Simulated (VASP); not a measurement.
# Cs2NaAlF6 (Fm-3m) in VASP: single point with PBEsol

Aim: the single point of Cs2NaAlF6 with PBEsol.

Program: VASP 6.6.1. These are calculated values, not measurements. Logs are shortened: lines on timing, memory, paths and dates and some standing lists are left out, and cuts for length are marked.

**1. The crystal as given**

Symmetry: Fm-3m, No. 225, cubic system. The conventional cell has a = 8.750 Å, b = 8.750 Å, c = 8.750 Å, α = 90.00°, β = 90.00°, γ = 90.00°. Cs (site symmetry -43m) has 12 F at 3.11 Å as nearest neighbours. Na (site symmetry m-3m) is surrounded by 6 F at 2.51 Å. Al (site symmetry m-3m) has 6 F at 1.86 Å as nearest neighbours. F (site symmetry 4mm) is surrounded by 1 Al at 1.86 Å.

The cell comes from a database or a generator and needn't be the stable form of this composition.

**2. Single point, PBEsol**

Contents of INCAR:

```
SYSTEM = Cs2NaAlF6
PREC = Accurate ; ENCUT = 520
EDIFF = 1E-7 ; ISMEAR = 0
SIGMA = 0.01 ; LREAL = .False.
LASPH = .True. ; NELM = 80
ALGO = Normal ; ISIF = 2
LWAVE = .False. ; LCHARG = .True.
GGA = PS ; LELF = .True.
LVHAR = .True. ; NBANDS = 46
```

Contents of KPOINTS:

```
Automatic mesh
0
Gamma
  4 4 4
  0 0 0
```

Contents of POSCAR:

```
Cs2NaAlF6
1.0
    0.0000000000      4.3751110000      4.3751110000
    4.3751110000      0.0000000000      4.3751110000
    4.3751110000      4.3751110000      0.0000000000
Cs Na Al F
2 1 1 6
Direct
    0.7500000000      0.7500000000      0.7500000000
    0.2500000000      0.2500000000      0.2500000000
    0.5000000000      0.5000000000      0.5000000000
    0.0000000000      0.0000000000      0.0000000000
    0.7871860000      0.2128140000      0.2128140000
    0.2128140000      0.2128140000      0.7871860000
    0.2128140000      0.7871860000      0.7871860000
    0.2128140000      0.7871860000      0.2128140000
    0.7871860000      0.2128140000      0.7871860000
    0.7871860000      0.7871860000      0.2128140000
```

Potentials or basis: VASP PAW PBE potentials, release 64 (Cs_sv, Na_pv, Al, F).

Run with:

```console
$ cat potpaw_PBE.64/Cs_sv/POTCAR potpaw_PBE.64/Na_pv/POTCAR potpaw_PBE.64/Al/POTCAR potpaw_PBE.64/F/POTCAR > POTCAR
$ mpirun -np 1 vasp_std > vasp.out
```

OUTCAR:

```text
SYSTEM = Cs2NaAlF6
   PREC = Accurate
   ENCUT = 520
   EDIFF = 1E-7
   ISMEAR = 0
   LREAL = .False.
   LASPH = .True.
   NELM = 80
   ISIF = 2
   GGA = PS

 ion  position               nearest neighbor table
   1  0.750  0.750  0.750-
   2  0.250  0.250  0.250-
   3  0.500  0.500  0.500-
   4  0.000  0.000  0.000-   5 1.86   6 1.86   7 1.86   8 1.86   9 1.86  10 1.86
   5  0.787  0.213  0.213-   4 1.86
   6  0.213  0.213  0.787-   4 1.86
   7  0.213  0.787  0.787-   4 1.86
   8  0.213  0.787  0.213-   4 1.86
   9  0.787  0.213  0.787-   4 1.86
  10  0.787  0.787  0.213-   4 1.86

  LATTYP: Found a face centered cubic cell.
 ALAT       =     8.7502220000

  Lattice vectors:

 A1 = (   0.0000000000,   4.3751110000,   4.3751110000)
 A2 = (   4.3751110000,   0.0000000000,   4.3751110000)
 A3 = (   4.3751110000,   4.3751110000,   0.0000000000)

Analysis of symmetry for initial positions (statically):
=====================================================================
 Subroutine PRICEL returns:
 Original cell was already a primitive cell.

 Routine SETGRP: Setting up the symmetry group for a
 face centered cubic supercell.

 Subroutine GETGRP returns: Found 48 space group operations
 (whereof 48 operations were pure point group operations)
 out of a pool of 48 trial point group operations.

The static configuration has the point symmetry O_h .

Analysis of symmetry for dynamics (positions and initial velocities):
=====================================================================
 Subroutine PRICEL returns:
 Original cell was already a primitive cell.

 Routine SETGRP: Setting up the symmetry group for a
 face centered cubic supercell.

 Subroutine GETGRP returns: Found 48 space group operations
 (whereof 48 operations were pure point group operations)
 out of a pool of 48 trial point group operations.

The dynamic configuration has the point symmetry O_h .

 Subroutine INISYM returns: Found 48 space group operations
 (whereof 48 operations are pure point group operations),
 and found     1 'primitive' translations

----------------------------------------------------------------------------------------

                                     Primitive cell

  volume of cell :     167.4932

  direct lattice vectors                    reciprocal lattice vectors
     0.000000000  4.375111000  4.375111000    -0.114282815  0.114282815  0.114282815
     4.375111000  0.000000000  4.375111000     0.114282815 -0.114282815  0.114282815
     4.375111000  4.375111000  0.000000000     0.114282815  0.114282815 -0.114282815

  length of vectors
     6.187341313  6.187341313  6.187341313     0.197943642  0.197943642  0.197943642

  position of ions in fractional coordinates (direct lattice)
     0.750000000  0.750000000  0.750000000
     0.250000000  0.250000000  0.250000000
     0.500000000  0.500000000  0.500000000
     0.000000000  0.000000000  0.000000000
     0.787186000  0.212814000  0.212814000
     0.212814000  0.212814000  0.787186000
     0.212814000  0.787186000  0.787186000
     0.212814000  0.787186000  0.212814000
     0.787186000  0.212814000  0.787186000
     0.787186000  0.787186000  0.212814000

  ion indices of the primitive-cell ions
   primitive index   ion index
                 1           1
                 2           2
                 3           3
                 4           4
                 5           5
                 6           6
                 7           7
                 8           8
                 9           9
                10          10

----------------------------------------------------------------------------------------

 KPOINTS: Automatic mesh

Automatic generation of k-mesh.
 Grid dimensions read from file:
 generate k-points for:    4    4    4

 Generating k-lattice:

  Cartesian coordinates                     Fractional coordinates (reciprocal lattice)
    -0.028570704  0.028570704  0.028570704     0.250000000  0.000000000  0.000000000
     0.028570704 -0.028570704  0.028570704     0.000000000  0.250000000  0.000000000
     0.028570704  0.028570704 -0.028570704     0.000000000  0.000000000  0.250000000

  Length of vectors
     0.049485910  0.049485910  0.049485910

  Shift w.r.t. Gamma in fractional coordinates (k-lattice)
     0.000000000  0.000000000  0.000000000

 Subroutine IBZKPT returns following result:
 ===========================================

 Found      8 irreducible k-points:

 Following reciprocal coordinates:
            Coordinates               Weight
  0.000000  0.000000  0.000000      1.000000
  0.250000  0.000000  0.000000      8.000000
  0.500000  0.000000  0.000000      4.000000
  0.250000  0.250000  0.000000      6.000000
  0.500000  0.250000  0.000000     24.000000
 -0.250000  0.250000  0.000000     12.000000
  0.500000  0.500000  0.000000      3.000000
 -0.250000  0.500000  0.250000      6.000000
   k-points           NKPTS =      8   k-points in BZ     NKDIM =      8   number of bands    NBANDS=     46
   number of dos      NEDOS =    301   number of ions     NIONS =     10
   total plane-waves  NPLWV = 110592
   dimension x,y,z NGX =    48 NGY =   48 NGZ =   48
   dimension x,y,z NGXF=    96 NGYF=   96 NGZF=   96
   ions per type =               2   1   1   6
   NGX,Y,Z   is equivalent  to a cutoff of  12.90, 12.90, 12.90 a.u.
   NGXF,Y,Z  is equivalent  to a cutoff of  25.79, 25.79, 25.79 a.u.
 SYSTEM =  Cs2NaAlF6
   PREC   = accura    normal or accurate (medium, high low for compatibility)
   ISTART =      0    job   : 0-new  1-cont  2-samecut
   ICHARG =      2    charge: 1-file 2-atom 10-const
   ISPIN  =      1    spin polarized calculation?
   LNONCOLLINEAR =      F non collinear calculations
   LSORBIT =      F    spin-orbit coupling
   LASPH  =      T    aspherical Exc in radial PAW
   ENCUT  =  520.0 eV  38.22 Ry    6.18 a.u.  11.50 11.50 11.50*2*pi/ulx,y,z
   NELM   =     80;   NELMIN=  2; NELMDL= -5     # of ELM steps
   EDIFF  = 0.1E-06   stopping-criterion for ELM
   LREAL  =      F    real-space projection
   EDIFFG = 0.1E-05   stopping-criterion for IOM
   NSW    =      0    number of steps for IOM
   IBRION =     -1    ionic relax: 0-MD 1-quasi-New 2-CG
   NFREE  =      0    steps in history (QN), initial steepest desc. (CG)
   ISIF   =      2    stress and relaxation
   ISYM   =      2    0-nonsym 1-usesym 2-fastsym
   POTIM  = 0.5000    time-step for ionic-motion
   TEBEG  =    0.0;   TEEND  =   0.0 temperature during run
   PSTRESS=    0.0 pullay stress
   NELECT =      70.0000    total number of electrons
   NUPDOWN=      -1.0000    fix difference up-down
   EMIN   =  10.00;   EMAX   =-10.00  energy-range for DOS
   EFERMI =   0.00;   METHOD = LEGACY
   ISMEAR =     0;   SIGMA  =   0.01  broadening in eV -4-tet -1-fermi 0-gaus
   EFERMI_NEDOS =   21; number of points for ismear=-14 and -15
   IALGO  =     38    algorithm
   IMIX   =      4    mixing-type and parameters
     AMIX     =   0.40;   BMIX     =  1.00
     AMIX_MAG =   1.60;   BMIX_MAG =  1.00
  volume/ion in A,a.u.               =      16.75       113.03
  Fermi-wavevector in a.u.,A,eV,Ry     =   1.223982  2.312991 20.383329  1.498132
  Thomas-Fermi vector in A             =   2.359073
   LORBIT       =      0    0 simple, 1 ext, 2 COOP (PROOUT), +10 PAW based schemes
   GGA     = PS    functional components
   LHFCALC =     F    Hartree Fock is set to
   AEXX    =    0.0000 exact exchange contribution
   IVDW    =     0    specifies the selected vdW correction
   LEPSILON=     F    determine dielectric tensor
   LRPA    =     F    only Hartree local field effects (RPA)
 non-spin polarized calculation
 Gauss-broadening in eV      SIGMA  =   0.01
  energy-cutoff  :      520.00
  volume of cell :      167.49
 maximum number of plane-waves:      4573
 NGX is ok and might be reduce to    48
   NGX = 23   NGY = 23   NGZ = 23

 number of electron      70.0000018 magnetization

 Free energy of the ion-electron system (eV)
  ---------------------------------------------------
  ext. energy  EPLUGINS =         0.00000000
  ---------------------------------------------------
  free energy    TOTEN  =       -50.77414350 eV

  energy without entropy =      -50.77414350  energy(sigma->0) =      -50.77414350

 E-fermi :  -1.4241     XC(G=0):  -9.3503

 val. band max:       -1.4930299090   @ k =   0.0000   0.0000   0.0000
 cond. band min:       5.0625888954   @ k =   0.0000   0.0000   0.0000
 fundamental gap:      6.5556188044
 Fermi energy:        -1.4240783165

 k-point     1 :       0.0000    0.0000    0.0000
  band No.  band energies     occupation
      1     -21.6768      2.00000
      2     -21.5834      2.00000
      3     -21.5834      2.00000
      4     -21.5834      2.00000
      5     -20.9634      2.00000
      6     -20.9634      2.00000
[... 38 lines left out ...]
     45      11.0000      0.00000
     46      11.2650      0.00000

 k-point     2 :       0.2500    0.0000    0.0000
  band No.  band energies     occupation
      1     -21.7172      2.00000
      2     -21.5774      2.00000
      3     -21.5774      2.00000
      4     -21.4886      2.00000
      5     -21.0113      2.00000
      6     -20.9870      2.00000
[... 38 lines left out ...]
     45      10.5940      0.00000
     46      10.6073      0.00000

 k-point     3 :       0.5000    0.0000    0.0000
  band No.  band energies     occupation
      1     -21.7365      2.00000
      2     -21.5711      2.00000
      3     -21.5711      2.00000
      4     -21.3975      2.00000
      5     -21.0764      2.00000
      6     -21.0080      2.00000
[... 38 lines left out ...]
     45       9.3204      0.00000
     46       9.8137      0.00000

 k-point     4 :       0.2500    0.2500    0.0000
  band No.  band energies     occupation
      1     -21.6947      2.00000
      2     -21.5841      2.00000
      3     -21.5841      2.00000
      4     -21.4956      2.00000
      5     -21.0348      2.00000
      6     -20.9659      2.00000
[... 38 lines left out ...]
     45      10.1518      0.00000
     46      10.9987      0.00000

 k-point     5 :       0.5000    0.2500    0.0000
  band No.  band energies     occupation
      1     -21.6935      2.00000
      2     -21.5797      2.00000
      3     -21.5780      2.00000
      4     -21.4589      2.00000
      5     -21.0326      2.00000
      6     -20.9947      2.00000
[... 38 lines left out ...]
     45      10.1528      0.00000
     46      10.3187      0.00000

 k-point     6 :      -0.2500    0.2500    0.0000
  band No.  band energies     occupation
      1     -21.7122      2.00000
      2     -21.5855      2.00000
      3     -21.5711      2.00000
      4     -21.4383      2.00000
      5     -21.0532      2.00000
      6     -21.0081      2.00000
[... 38 lines left out ...]
     45       9.8848      0.00000
     46      10.0491      0.00000

 k-point     7 :       0.5000    0.5000    0.0000
  band No.  band energies     occupation
      1     -21.5893      2.00000
      2     -21.5847      2.00000
      3     -21.5847      2.00000
      4     -21.5806      2.00000
      5     -20.9948      2.00000
      6     -20.9680      2.00000
[... 38 lines left out ...]
     45      10.2229      0.00000
     46      11.0441      0.00000

 k-point     8 :      -0.2500    0.5000    0.2500
  band No.  band energies     occupation
      1     -21.6643      2.00000
      2     -21.5870      2.00000
      3     -21.5870      2.00000
      4     -21.4736      2.00000
      5     -21.0271      2.00000
      6     -20.9818      2.00000
[... 38 lines left out ...]
     45       9.7067      0.00000
     46      10.4396      0.00000

------------------------ aborting loop because EDIFF is reached ----------------------------------------

  FORCE on cell =-STRESS in cart. coord.  units (eV):
  Direction    XX          YY          ZZ          XY          YZ          ZX
  --------------------------------------------------------------------------------------
  -------------------------------------------------------------------------------------
  Total       -2.8647229     -2.8647229     -2.8647229     -0.0000000      0.0000000     -0.0000000
  in kB      -27.4028659    -27.4028659    -27.4028659     -0.0000000      0.0000000     -0.0000000
  external PRESSURE =     -27.4028659 kB  Pullay stress =       0.0000000 kB

 VOLUME and BASIS-vectors are now :
 -----------------------------------------------------------------------------
  energy-cutoff  :      520.00
  volume of cell :      167.49
      direct lattice vectors                 reciprocal lattice vectors
     0.000000000  4.375111000  4.375111000    -0.114282815  0.114282815  0.114282815
     4.375111000  0.000000000  4.375111000     0.114282815 -0.114282815  0.114282815
     4.375111000  4.375111000  0.000000000     0.114282815  0.114282815 -0.114282815

 POSITION                                       TOTAL-FORCE (eV/Angst)
 -----------------------------------------------------------------------------------
      6.56267      6.56267      6.56267         0.000000      0.000000      0.000000
      2.18756      2.18756      2.18756        -0.000000      0.000000      0.000000
      4.37511      4.37511      4.37511         0.000000      0.000000      0.000000
      0.00000      0.00000      0.00000         0.000000      0.000000     -0.000000
      1.86217      4.37511      4.37511        -0.159890      0.000000      0.000000
      4.37511      4.37511      1.86217         0.000000      0.000000     -0.159890
      6.88805      4.37511      4.37511         0.159890      0.000000      0.000000
      4.37511      1.86217      4.37511         0.000000     -0.159890      0.000000
      4.37511      6.88805      4.37511         0.000000      0.159890      0.000000
      4.37511      4.37511      6.88805         0.000000      0.000000      0.159890
 -----------------------------------------------------------------------------------
    total drift:                                0.000000      0.000000      0.000000

  FREE ENERGIE OF THE ION-ELECTRON SYSTEM (eV)
  ---------------------------------------------------
  free  energy   TOTEN  =       -50.7741434989 eV

  energy  without entropy=      -50.7741434989  energy(sigma->0) =      -50.77414350
```

Run time: 45 s. Hardware: 1 thread of Intel Xeon 6975P-C (Granite Rapids), shared host; peak memory 0.34 GiB.

What came out:

```
Free energy            : -50.7741 eV
Pressure               : -2.7 GPa
Largest force          : 0.160 eV/Å
Band gap on the k mesh : 6.56 eV, direct
```

Forces on the atoms (eV/Å):
```
Cs   0.000  0.000  0.000
Cs   0.000  0.000  0.000
Na   0.000  0.000  0.000
Al   0.000  0.000  0.000
F   -0.160  0.000  0.000
F    0.000  0.000 -0.160
F    0.160  0.000  0.000
F    0.000 -0.160  0.000
F    0.000  0.160  0.000
F    0.000  0.000  0.160
```

Caveat: the PAW data sets were made with another functional, which shifts forces and pressure a little; spin-orbit coupling is left out, which moves the levels of the heavy elements.
